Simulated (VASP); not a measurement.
# NaSiO3 in VASP: notebook

The runs below take NaSiO3 through single point, with PBEsol+D3(BJ).

Program: VASP 6.6.1. These are calculated values, not measurements. Logs are shortened: lines on timing, memory, paths and dates and some standing lists are left out, and cuts for length are marked.

### 1 The cell of the first run

The structure is cubic, space group Pm-3m (No. 221). The conventional cell has a = 3.561 Å, b = 3.561 Å, c = 3.561 Å, α = 90.00°, β = 90.00°, γ = 90.00°. Na (site symmetry m-3m) has 12 O at 2.52 Å and 8 Si at 3.08 Å within 3.3 Å. Si (site symmetry m-3m) has 6 O at 1.78 Å within 2.4 Å. Within 2.4 Å of O (site symmetry 4/mmm) lie 2 Si at 1.78 Å.

### 2 Single point, PBEsol+D3(BJ)

Input file INCAR:

```
SYSTEM = NaSiO3
ALGO = Normal
EDIFF = 1E-6
ENCUT = 520
GGA = PS
ISIF = 2
ISMEAR = 1
IVDW = 12
LASPH = .TRUE.
LCHARG = .FALSE.
LREAL = .FALSE.
LWAVE = .FALSE.
NBANDS = 22
NELM = 80
PREC = Accurate
SIGMA = 0.05
```

Input file KPOINTS:

```
k-points
0
G
  10 10 10
  0 0 0
```

Input file POSCAR:

```
NaSiO3
1.0
    3.5612510000      0.0000000000      0.0000000000
    0.0000000000      3.5612510000      0.0000000000
    0.0000000000      0.0000000000      3.5612510000
Na Si O
1 1 3
Direct
    0.0000000000      0.0000000000      0.0000000000
    0.5000000000      0.5000000000      0.5000000000
    0.5000000000      0.5000000000      0.0000000000
    0.5000000000      0.0000000000      0.5000000000
    0.0000000000      0.5000000000      0.5000000000
```

Potentials or basis: VASP PAW PBE potentials, release 64 (Na_pv, Si, O).

Started as:

```bash
$ cat potpaw_PBE.64/Na_pv/POTCAR potpaw_PBE.64/Si/POTCAR potpaw_PBE.64/O/POTCAR > POTCAR
$ mpirun -np 1 vasp_std > vasp.out
```

OUTCAR:

```text
SYSTEM = NaSiO3
   EDIFF = 1E-6
   ENCUT = 520
   GGA = PS
   ISIF = 2
   ISMEAR = 1
   IVDW = 12
   LASPH = .TRUE.
   LREAL = .FALSE.
   NELM = 80
   PREC = Accurate
 IVDW          = 12

 ion  position               nearest neighbor table
   1  0.000  0.000  0.000-
   2  0.500  0.500  0.500-   3 1.78   4 1.78   5 1.78   3 1.78   4 1.78   5 1.78
   3  0.500  0.500  0.000-   2 1.78   2 1.78
   4  0.500  0.000  0.500-   2 1.78   2 1.78
   5  0.000  0.500  0.500-   2 1.78   2 1.78

  LATTYP: Found a simple cubic cell.
 ALAT       =     3.5612510000

  Lattice vectors:

 A1 = (   3.5612510000,   0.0000000000,   0.0000000000)
 A2 = (   0.0000000000,   3.5612510000,   0.0000000000)
 A3 = (   0.0000000000,   0.0000000000,   3.5612510000)

Analysis of symmetry for initial positions (statically):
=====================================================================
 Subroutine PRICEL returns:
 Original cell was already a primitive cell.

 Routine SETGRP: Setting up the symmetry group for a
 simple cubic supercell.

 Subroutine GETGRP returns: Found 48 space group operations
 (whereof 48 operations were pure point group operations)
 out of a pool of 48 trial point group operations.

The static configuration has the point symmetry O_h .

Analysis of symmetry for dynamics (positions and initial velocities):
=====================================================================
 Subroutine PRICEL returns:
 Original cell was already a primitive cell.

 Routine SETGRP: Setting up the symmetry group for a
 simple cubic supercell.

 Subroutine GETGRP returns: Found 48 space group operations
 (whereof 48 operations were pure point group operations)
 out of a pool of 48 trial point group operations.

The dynamic configuration has the point symmetry O_h .

 Subroutine INISYM returns: Found 48 space group operations
 (whereof 48 operations are pure point group operations),
 and found     1 'primitive' translations

----------------------------------------------------------------------------------------

                                     Primitive cell

  volume of cell :      45.1656

  direct lattice vectors                    reciprocal lattice vectors
     3.561251000  0.000000000  0.000000000     0.280800202  0.000000000  0.000000000
     0.000000000  3.561251000  0.000000000     0.000000000  0.280800202  0.000000000
     0.000000000  0.000000000  3.561251000     0.000000000  0.000000000  0.280800202

  length of vectors
     3.561251000  3.561251000  3.561251000     0.280800202  0.280800202  0.280800202

  position of ions in fractional coordinates (direct lattice)
     0.000000000  0.000000000  0.000000000
     0.500000000  0.500000000  0.500000000
     0.500000000  0.500000000  0.000000000
     0.500000000  0.000000000  0.500000000
     0.000000000  0.500000000  0.500000000

  ion indices of the primitive-cell ions
   primitive index   ion index
                 1           1
                 2           2
                 3           3
                 4           4
                 5           5

----------------------------------------------------------------------------------------

 KPOINTS: k-points

Automatic generation of k-mesh.
 Grid dimensions read from file:
 generate k-points for:   10   10   10

 Generating k-lattice:

  Cartesian coordinates                     Fractional coordinates (reciprocal lattice)
     0.028080020  0.000000000  0.000000000     0.100000000  0.000000000  0.000000000
     0.000000000  0.028080020  0.000000000     0.000000000  0.100000000  0.000000000
     0.000000000  0.000000000  0.028080020     0.000000000  0.000000000  0.100000000

  Length of vectors
     0.028080020  0.028080020  0.028080020

  Shift w.r.t. Gamma in fractional coordinates (k-lattice)
     0.000000000  0.000000000  0.000000000

 Subroutine IBZKPT returns following result:
 ===========================================

 Found     56 irreducible k-points:

 Following reciprocal coordinates:
            Coordinates               Weight
  0.000000  0.000000  0.000000      1.000000
  0.100000  0.000000  0.000000      6.000000
  0.200000  0.000000  0.000000      6.000000
  0.300000  0.000000  0.000000      6.000000
  0.400000  0.000000  0.000000      6.000000
  0.500000  0.000000  0.000000      3.000000
[... 16 lines left out ...]
  0.200000  0.100000  0.100000     24.000000
  0.300000  0.100000  0.100000     24.000000
 [... further k-points ...]
   k-points           NKPTS =     56   k-points in BZ     NKDIM =     56   number of bands    NBANDS=     22
   number of dos      NEDOS =    301   number of ions     NIONS =      5
   total plane-waves  NPLWV =  21952
   dimension x,y,z NGX =    28 NGY =   28 NGZ =   28
   dimension x,y,z NGXF=    56 NGYF=   56 NGZF=   56
   ions per type =               1   1   3
   NGX,Y,Z   is equivalent  to a cutoff of  13.07, 13.07, 13.07 a.u.
   NGXF,Y,Z  is equivalent  to a cutoff of  26.14, 26.14, 26.14 a.u.
 SYSTEM =  NaSiO3
   PREC   = accura    normal or accurate (medium, high low for compatibility)
   ISTART =      0    job   : 0-new  1-cont  2-samecut
   ICHARG =      2    charge: 1-file 2-atom 10-const
   ISPIN  =      1    spin polarized calculation?
   LNONCOLLINEAR =      F non collinear calculations
   LSORBIT =      F    spin-orbit coupling
   LASPH  =      T    aspherical Exc in radial PAW
   ENCUT  =  520.0 eV  38.22 Ry    6.18 a.u.   6.62  6.62  6.62*2*pi/ulx,y,z
   NELM   =     80;   NELMIN=  2; NELMDL= -5     # of ELM steps
   EDIFF  = 0.1E-05   stopping-criterion for ELM
   LREAL  =      F    real-space projection
[... 7 lines left out ...]
   TEBEG  =    0.0;   TEEND  =   0.0 temperature during run
   PSTRESS=    0.0 pullay stress
   NELECT =      29.0000    total number of electrons
   NUPDOWN=      -1.0000    fix difference up-down
   EMIN   =  10.00;   EMAX   =-10.00  energy-range for DOS
   EFERMI =   0.00;   METHOD = LEGACY
   ISMEAR =     1;   SIGMA  =   0.05  broadening in eV -4-tet -1-fermi 0-gaus
   EFERMI_NEDOS =   21; number of points for ismear=-14 and -15
   IALGO  =     38    algorithm
   IMIX   =      4    mixing-type and parameters
     AMIX     =   0.40;   BMIX     =  1.00
     AMIX_MAG =   1.60;   BMIX_MAG =  1.00
  volume/ion in A,a.u.               =       9.03        60.96
  Fermi-wavevector in a.u.,A,eV,Ry     =   1.412337  2.668929 27.139473  1.994695
  Thomas-Fermi vector in A             =   2.534096
   LORBIT       =      0    0 simple, 1 ext, 2 COOP (PROOUT), +10 PAW based schemes
   GGA     = PS    functional components
   LHFCALC =     F    Hartree Fock is set to
   AEXX    =    0.0000 exact exchange contribution
   IVDW    =    12    specifies the selected vdW correction
   LEPSILON=     F    determine dielectric tensor
   LRPA    =     F    only Hartree local field effects (RPA)
 non-spin polarized calculation
 Methfessel and Paxton  Order N= 1 SIGMA  =   0.05
  energy-cutoff  :      520.00
  volume of cell :       45.17
 maximum number of plane-waves:      1237
 NGX is ok and might be reduce to    28
   NGX = 13   NGY = 13   NGZ = 13

 number of electron      29.0000014 magnetization

 Free energy of the ion-electron system (eV)
  ---------------------------------------------------
  ext. energy  EPLUGINS =         0.00000000
  ---------------------------------------------------
  free energy    TOTEN  =       -33.00657718 eV

  energy without entropy =      -33.00592298  energy(sigma->0) =      -33.00635911

 E-fermi :   4.2732     XC(G=0): -11.5110

 val. band max:        4.2689507378   @ k =   0.3000   0.3000   0.3000
 cond. band min:       4.2802078934   @ k =   0.5000   0.5000   0.3000
 fundamental gap:      0.0112571557
 Fermi energy:         4.2732475123

 k-point     1 :       0.0000    0.0000    0.0000
  band No.  band energies     occupation
      1     -16.5016      2.00000
      2     -16.5016      2.00000
      3     -16.5016      2.00000
      4     -15.8713      2.00000
      5     -12.1607      2.00000
      6     -12.1607      2.00000
[... 14 lines left out ...]
     21      17.0914      0.00000
     22      17.0914      0.00000

 k-point     2 :       0.1000    0.0000    0.0000
  band No.  band energies     occupation
      1     -16.5404      2.00000
      2     -16.5007      2.00000
      3     -16.5007      2.00000
      4     -15.7754      2.00000
      5     -12.2554      2.00000
      6     -12.1554      2.00000
[... 14 lines left out ...]
     21      17.0711      0.00000
     22      17.2998      0.00000

 k-point     3 :       0.2000    0.0000    0.0000
  band No.  band energies     occupation
      1     -16.6153      2.00000
      2     -16.4986      2.00000
      3     -16.4986      2.00000
      4     -15.5328      2.00000
      5     -12.5207      2.00000
      6     -12.1413      2.00000
[... 14 lines left out ...]
     21      17.2710      0.00000
     22      17.8693      0.00000

 k-point     4 :       0.3000    0.0000    0.0000
  band No.  band energies     occupation
      1     -16.6819      2.00000
      2     -16.4960      2.00000
      3     -16.4960      2.00000
      4     -15.2041      2.00000
      5     -12.9007      2.00000
      6     -12.1237      2.00000
[... 14 lines left out ...]
     21      17.9621      0.00000
     22      18.6364      0.00000

 k-point     5 :       0.4000    0.0000    0.0000
  band No.  band energies     occupation
      1     -16.7250      2.00000
      2     -16.4939      2.00000
      3     -16.4939      2.00000
      4     -14.8559      2.00000
      5     -13.2999      2.00000
      6     -12.1096      2.00000
[... 417 lines left out ...]
 k-point    22 :       0.1000    0.1000    0.1000
  band No.  band energies     occupation
      1     -16.5735      2.00000
      2     -16.5087      2.00000
      3     -16.5087      2.00000
      4     -15.6102      2.00000
      5     -12.2891      2.00000
      6     -12.2891      2.00000
[... 14 lines left out ...]
     21      17.3904      0.00000
     22      17.3904      0.00000

 k-point    23 :       0.2000    0.1000    0.1000
  band No.  band energies     occupation
      1     -16.6163      2.00000
      2     -16.5141      2.00000
      3     -16.5055      2.00000
      4     -15.3959      2.00000
      5     -12.5338      2.00000
      6     -12.2758      2.00000
[... 14 lines left out ...]
     21      17.5396      0.00000
     22      17.9306      0.00000

 k-point    24 :       0.3000    0.1000    0.1000
  band No.  band energies     occupation
      1     -16.6653      2.00000
      2     -16.5120      2.00000
      3     -16.5016      2.00000
      4     -15.0904      2.00000
      5     -12.8902      2.00000
      6     -12.2592      2.00000
[... 14 lines left out ...]
     21      18.1196      0.00000
     22      18.6077      0.00000

 [... further k-points ...]

------------------------ aborting loop because EDIFF is reached ----------------------------------------

 Edisp (eV)   -0.92474

 E8    (eV) :    -0.5591

  FORCE on cell =-STRESS in cart. coord.  units (eV):
  Direction    XX          YY          ZZ          XY          YZ          ZX
  --------------------------------------------------------------------------------------
  -------------------------------------------------------------------------------------
  Total      -2.30860    -2.30860    -2.30860    -0.00000     0.00000    -0.00000
  in kB     -81.89375   -81.89375   -81.89375    -0.00000     0.00000    -0.00000
  external pressure =      -81.89 kB  Pullay stress =        0.00 kB

 VOLUME and BASIS-vectors are now :
 -----------------------------------------------------------------------------
  energy-cutoff  :      520.00
  volume of cell :       45.17
      direct lattice vectors                 reciprocal lattice vectors
     3.561251000  0.000000000  0.000000000     0.280800202  0.000000000  0.000000000
     0.000000000  3.561251000  0.000000000     0.000000000  0.280800202  0.000000000
     0.000000000  0.000000000  3.561251000     0.000000000  0.000000000  0.280800202

 POSITION                                       TOTAL-FORCE (eV/Angst)
 -----------------------------------------------------------------------------------
      0.00000      0.00000      0.00000         0.000000      0.000000      0.000000
      1.78063      1.78063      1.78063         0.000000      0.000000      0.000000
      1.78063      1.78063      0.00000         0.000000      0.000000      0.000000
      1.78063      0.00000      1.78063         0.000000      0.000000      0.000000
      0.00000      1.78063      1.78063         0.000000      0.000000      0.000000
 -----------------------------------------------------------------------------------
    total drift:                                0.000000      0.000000      0.000000

  FREE ENERGIE OF THE ION-ELECTRON SYSTEM (eV)
  ---------------------------------------------------
  free  energy   TOTEN  =       -33.9313150362 eV

  energy  without entropy=      -33.9306608421  energy(sigma->0) =      -33.93109697
```

Run time: 20 s. Hardware: 1 thread of Intel Xeon Platinum 8559C (Emerald Rapids), shared host; peak memory 0.19 GiB.

Results:

| Quantity | Value |
| --- | --- |
| Free energy | -33.9313 eV |
| Pressure | -8.2 GPa |
| Band gap on the k mesh | zero (an odd number of electrons rules out a gap without spin polarisation) |
| Dispersion energy per atom | -0.185 eV |

Caveat: the cell stands under tension; the PAW data sets were made with another functional, which shifts forces and pressure a little; an odd number of electrons without spin polarisation forces a metal; a magnetic or distorted state may lie lower.

### 3 Single point, PBEsol+D3(BJ)

Input file INCAR:

```
  PREC = Accurate
  ENCUT = 520
  EDIFF = 1E-6
  ISMEAR = 1
  SIGMA = 0.05
  LREAL = False
  LASPH = True
  NELM = 60
  ALGO = Normal
  ISIF = 2
  LWAVE = False
  LCHARG = False
  GGA = PS
  IVDW = 12
  NBANDS = 22
```

Input file KPOINTS:

```
regular mesh
0
Gamma
  10 10 10
```

Changes to POSCAR since step 2:

```diff
@@ -2,4 +2,4 @@
 1.0
-    3.5612510000      0.0000000000      0.0000000000
-    0.0000000000      3.5612510000      0.0000000000
+    3.5612510000     -0.0356125100      0.0000000000
+   -0.0356125100      3.5612510000      0.0000000000
     0.0000000000      0.0000000000      3.5612510000
```

Potentials or basis: VASP PAW PBE potentials, release 64 (Na_pv, Si, O).

Started as:

```bash
$ cat potpaw_PBE.64/Na_pv/POTCAR potpaw_PBE.64/Si/POTCAR potpaw_PBE.64/O/POTCAR > POTCAR
$ mpirun -np 1 vasp_std > vasp.out
```

It took 71 s on 1 thread of Intel Xeon Platinum 8559C (Emerald Rapids), shared host; peak memory 0.28 GiB.

Results (log left out):

| Quantity | Value |
| --- | --- |
| Free energy | -33.9251 eV |
| Pressure | -8.2 GPa |
| Band gap on the k mesh | zero (an odd number of electrons rules out a gap without spin polarisation) |
| Dispersion energy per atom | -0.185 eV |

Stress tensor (GPa, compression positive):
```
-8.19  2.29  0.00
 2.29 -8.19  0.00
 0.00  0.00 -8.21
```

Levels at points of the mesh, in eV from the Fermi level:
```csv
k point,band 11,band 12,band 13,band 14,band 15,band 16,band 17,band 18,band 19,band 20
"(0.00, 0.00, 0.00)",-0.94,-0.89,-0.75,-0.70,-0.61,4.66,7.27,12.18,12.23,12.31
"(0.50, 0.00, 0.00)",-2.10,-2.10,-1.54,-0.81,-0.81,8.31,10.71,10.96,13.14,13.22
"(0.50, 0.50, 0.00)",-2.18,-2.17,-2.14,-2.05,0.53,11.14,11.28,11.46,12.05,13.49
"(0.00, 0.00, 0.50)",-2.11,-2.09,-1.54,-0.95,-0.67,8.31,10.71,10.93,13.15,13.26
"(0.50, 0.00, 0.50)",-2.18,-2.18,-2.10,-2.10,0.53,11.28,11.29,11.30,12.05,13.61
"(0.50, 0.50, 0.50)",-2.66,-2.66,0.55,0.56,0.56,9.47,9.51,9.66,9.80,14.46
```

Caveat: the cell stands under tension; the PAW data sets were made with another functional, which shifts forces and pressure a little; an odd number of electrons without spin polarisation forces a metal; a magnetic or distorted state may lie lower.

### 4 Single point, PBEsol+D3(BJ)

Input file INCAR:

```
SYSTEM = NaSiO3
PREC     = Accurate       ! precision mode
ENCUT    = 520            ! plane-wave cutoff, eV
EDIFF    = 1E-6           ! SCF threshold, eV
ISMEAR   = 1              ! smearing method
SIGMA    = 0.05           ! smearing width, eV
LREAL    = .False.        ! projectors in reciprocal space
LASPH    = .True.         ! aspherical terms in the spheres
NELM     = 100            ! most SCF steps
ALGO     = Normal         ! electronic algorithm
ISIF     = 2              ! what is computed and relaxed
LWAVE    = .False.        ! write WAVECAR
LCHARG   = .False.        ! write CHGCAR
GGA      = PS             ! functional
IVDW     = 12             ! dispersion correction
NBANDS   = 22             ! bands
```

Input file KPOINTS:

```
regular mesh
0
Gamma
  10 10 10
  0 0 0
```

Changes to POSCAR since step 3:

```diff
@@ -2,4 +2,4 @@
 1.0
-    3.5612510000     -0.0356125100      0.0000000000
-   -0.0356125100      3.5612510000      0.0000000000
+    3.5612510000     -0.0178062550      0.0000000000
+   -0.0178062550      3.5612510000      0.0000000000
     0.0000000000      0.0000000000      3.5612510000
```

Started as:

```bash
$ cat potpaw_PBE.64/Na_pv/POTCAR potpaw_PBE.64/Si/POTCAR potpaw_PBE.64/O/POTCAR > POTCAR
$ mpirun -np 1 vasp_std > vasp.out
```

It took 70 s on 1 thread of Intel Xeon Platinum 8559C (Emerald Rapids), shared host; peak memory 0.28 GiB.

Results (log left out):

```
Free energy                : -33.9298 eV
Pressure                   : -8.2 GPa
Band gap on the k mesh     : zero (an odd number of electrons rules out a gap without spin polarisation)
Dispersion energy per atom : -0.185 eV
```

Stress tensor (GPa, compression positive):
```
-8.17  1.14  0.00
 1.14 -8.17  0.00
 0.00  0.00 -8.16
```

Levels at points of the mesh, in eV from the Fermi level:
| k point | band 12 | band 13 | band 14 | band 15 | band 16 | band 17 | band 18 | band 19 |
| --- | --- | --- | --- | --- | --- | --- | --- | --- |
| (0.00, 0.00, 0.00) | -0.91 | -0.73 | -0.70 | -0.66 | 4.67 | 7.28 | 12.25 | 12.25 |
| (0.50, 0.00, 0.00) | -2.10 | -1.54 | -0.81 | -0.81 | 8.31 | 10.71 | 10.96 | 13.15 |
| (0.50, 0.50, 0.00) | -2.17 | -2.12 | -2.07 | 0.53 | 11.22 | 11.29 | 11.38 | 12.05 |
| (0.00, 0.00, 0.50) | -2.10 | -1.54 | -0.88 | -0.74 | 8.31 | 10.71 | 10.95 | 13.16 |
| (0.50, 0.00, 0.50) | -2.18 | -2.10 | -2.10 | 0.53 | 11.29 | 11.30 | 11.30 | 12.05 |
| (0.50, 0.50, 0.50) | -2.66 | 0.56 | 0.56 | 0.56 | 9.53 | 9.55 | 9.64 | 9.72 |

Caveat: the cell stands under tension; the PAW data sets were made with another functional, which shifts forces and pressure a little; an odd number of electrons without spin polarisation forces a metal; a magnetic or distorted state may lie lower.

(Continued in part 2 of 2.)
